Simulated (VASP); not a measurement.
VASP 6.6.1 run: BaTe

INCAR

```
ISIF = 2
ENCUT = 520
NELM = 89
ISMEAR = -1
LWAVE = .FALSE.
SIGMA = 0.02
NSW = 0
NBANDS = 15
GGA = PE
IBRION = -1
EDIFF = 1E-7
LCHARG = .FALSE.
LASPH = .TRUE.
LREAL = .FALSE.
PREC = Accurate
```

KPOINTS

```
KPOINTS created by Atomic Simulation Environment
0
Gamma
3 3 3
0 0 0
```

POSCAR

```
Ba Te
 1.0000000000000000
     0.0000000000000000    6.5831099999999996    6.6752300000000000
     6.6752300000000000    0.0000000000000000    6.6752300000000000
     6.6752300000000000    6.5831099999999996    0.0000000000000000
 Ba  Te
   1   1
Cartesian
  0.0000000000000000  0.0000000000000000  0.0000000000000000
  6.6752299999999982  6.5831099999999987  6.6752300000000009
```

The recommended PBE PAW datasets give the neutral cell 16 valence electrons.

Command

```
mpirun -np 1 vasp_std
```

OSZICAR

```
N       E                     dE             d eps       ncg     rms          rms(c)
DAV:   1     0.123654493682E+03    0.12365E+03   -0.37653E+03   180   0.660E+02
DAV:   2     0.130211404248E+02   -0.11063E+03   -0.10466E+03   289   0.120E+02
DAV:   3    -0.504373899792E+01   -0.18065E+02   -0.17979E+02   229   0.619E+01
DAV:   4    -0.556273196071E+01   -0.51899E+00   -0.51808E+00   297   0.110E+01
DAV:   5    -0.557066354803E+01   -0.79316E-02   -0.79295E-02   194   0.159E+00    0.455E+00
DAV:   6    -0.211936778798E+01    0.34513E+01   -0.30923E+00   194   0.415E+00    0.283E+00
DAV:   7    -0.583578542360E+01   -0.37164E+01   -0.38124E+00   270   0.411E+00    0.115E+01
DAV:   8    -0.234835183748E+01    0.34874E+01   -0.35685E+01   195   0.420E+00    0.315E+00
DAV:   9    -0.249846166204E+01   -0.15011E+00   -0.54720E-01   217   0.266E+00    0.252E+00
DAV:  10    -0.201690258128E+01    0.48156E+00   -0.12069E-01   222   0.111E+00    0.205E+00
...
DAV:  26    -0.157064038402E+01    0.26689E-04   -0.73685E-05   223   0.373E-02    0.312E-02
DAV:  27    -0.157065245014E+01   -0.12066E-04   -0.43716E-05   224   0.229E-02    0.392E-02
DAV:  28    -0.157070361467E+01   -0.51165E-04   -0.67711E-05   215   0.316E-02    0.449E-02
DAV:  29    -0.157063868942E+01    0.64925E-04   -0.14878E-05   202   0.193E-02    0.414E-03
DAV:  30    -0.157064005335E+01   -0.13639E-05   -0.27715E-06   255   0.451E-03    0.646E-03
DAV:  31    -0.157064082130E+01   -0.76795E-06   -0.16709E-06   234   0.486E-03    0.975E-03
DAV:  32    -0.157064020351E+01    0.61779E-06   -0.27959E-07   243   0.206E-03    0.801E-03
DAV:  33    -0.157063913693E+01    0.10666E-05   -0.31925E-07   269   0.237E-03    0.138E-03
DAV:  34    -0.157063913373E+01    0.32063E-08   -0.84165E-08   177   0.112E-03
   1 F= -.15706391E+01 E0= -.15640597E+01  d E =-.131588E-01
```

From OUTCAR

```
k-points           NKPTS =      6   k-points in BZ     NKDIM =      6   number of bands    NBANDS=     15

   NELECT =      16.0000    total number of electrons

   dimension x,y,z NGX =    70 NGY =   70 NGZ =   70
   dimension x,y,z NGXF=   140 NGYF=  140 NGZF=  140

  energy-cutoff  :      520.00
  volume of cell :      586.67
      direct lattice vectors                 reciprocal lattice vectors
     0.000000000  6.583110000  6.675230000    -0.074903786  0.075951944  0.074903786
     6.675230000  0.000000000  6.675230000     0.074903786 -0.075951944  0.074903786
     6.675230000  6.583110000  0.000000000     0.074903786  0.075951944 -0.074903786

 k-points in reciprocal lattice and weights: KPOINTS created by Atomic Simulation Env
   0.00000000  0.00000000  0.00000000       0.037
   0.33333333  0.00000000  0.00000000       0.296
   0.33333333  0.33333333  0.00000000       0.148
  -0.33333333  0.33333333 -0.00000000       0.296
   0.33333333  0.00000000  0.33333333       0.074
  -0.33333333  0.00000000  0.33333333       0.148

 E-fermi :  -2.4726

 k-point     1 :       0.0000    0.0000    0.0000
  band No.  band energies     occupation
      1     -34.0732      2.00000
      2     -19.1069      2.00000
      3     -19.1069      2.00000
      4     -19.1036      2.00000
      5     -11.2851      2.00000
      6      -2.6394      1.99952
      7      -2.5306      1.89604
      8      -2.5228      1.84972
      9      -2.5228      1.84972
     10      -1.9145      0.00000
     11      -1.9109      0.00000
     12      -1.9109      0.00000
     13      -1.9067      0.00000
     14      -1.8995      0.00000
     15       0.1889      0.00000

 k-point     2 :       0.3333    0.0000    0.0000
  band No.  band energies     occupation
      1     -34.0732      2.00000
      2     -19.1069      2.00000
      3     -19.1069      2.00000
      4     -19.1036      2.00000
      5     -11.2851      2.00000
      6      -2.7499      2.00000
      7      -2.5475      1.95390
      8      -2.5419      1.93946
      9      -2.3254      0.00128
     10      -1.9048      0.00000
     11      -1.8993      0.00000
     12      -1.8975      0.00000
     13      -1.8741      0.00000
     14      -1.8642      0.00000
     15      -0.3953      0.00000

 k-point     3 :       0.3333    0.3333    0.0000
  band No.  band energies     occupation
      1     -34.0732      2.00000
      2     -19.1069      2.00000
      3     -19.1069      2.00000
      4     -19.1036      2.00000
      5     -11.2850      2.00000
      6      -2.6658      1.99987
      7      -2.5427      1.94176
      8      -2.5338      1.91070
      9      -2.4275      0.19024
     10      -1.9212      0.00000
     11      -1.8937      0.00000
     12      -1.8926      0.00000
     13      -1.8884      0.00000
     14      -1.8869      0.00000
     15      -0.3014      0.00000

 k-point     4 :      -0.3333    0.3333   -0.0000
  band No.  band energies     occupation
      1     -34.0732      2.00000
      2     -19.1069      2.00000
      3     -19.1069      2.00000
      4     -19.1036      2.00000
      5     -11.2850      2.00000
      6      -2.7003      1.99998
      7      -2.5515      1.96215
      8      -2.5506      1.96035
      9      -2.3456      0.00349
     10      -1.9040      0.00000
     11      -1.8987      0.00000
     12      -1.8956      0.00000
     13      -1.8887      0.00000
     14      -1.8620      0.00000
     15      -0.3133      0.00000

 ...

  Total       -1.9289219     -2.0958623     -1.9289219      0.0000000      0.0000000      0.0000000
  in kB       -5.2678287     -5.7237381     -5.2678287      0.0000000      0.0000000      0.0000000
  external PRESSURE =      -5.4197985 kB  Pullay stress =       0.0000000 kB

 POSITION                                       TOTAL-FORCE (eV/Angst)
 -----------------------------------------------------------------------------------
      0.00000      0.00000      0.00000         0.000000     -0.000000      0.000000
      6.67523      6.58311      6.67523         0.000000      0.000000     -0.000000
 -----------------------------------------------------------------------------------
    total drift:                                0.000000      0.000000      0.000000

  FREE ENERGIE OF THE ION-ELECTRON SYSTEM (eV)
  ---------------------------------------------------
  free  energy   TOTEN  =        -1.5706391337 eV

  energy  without entropy=       -1.5574803274  energy(sigma->0) =       -1.56405973
```

It converged. Results: gap between bands v and c on the k mesh 0.00 eV; least direct gap on the k mesh 0.00 eV; pressure -0.5 GPa. Band v is the last that the valence electrons fill when counted band by band, and c is the next.

These settings aren't sound, so the numbers aren't properties of the crystal.

The fault: cell typed in bohr.

On sound settings PBE gives a gap of 1.52 eV on its mesh and a pressure of 0.7 GPa for the intended cell.

The run took about 4.6 min on one core of a shared host (Intel Xeon Platinum 8488C) and held 0.71 GiB at most.
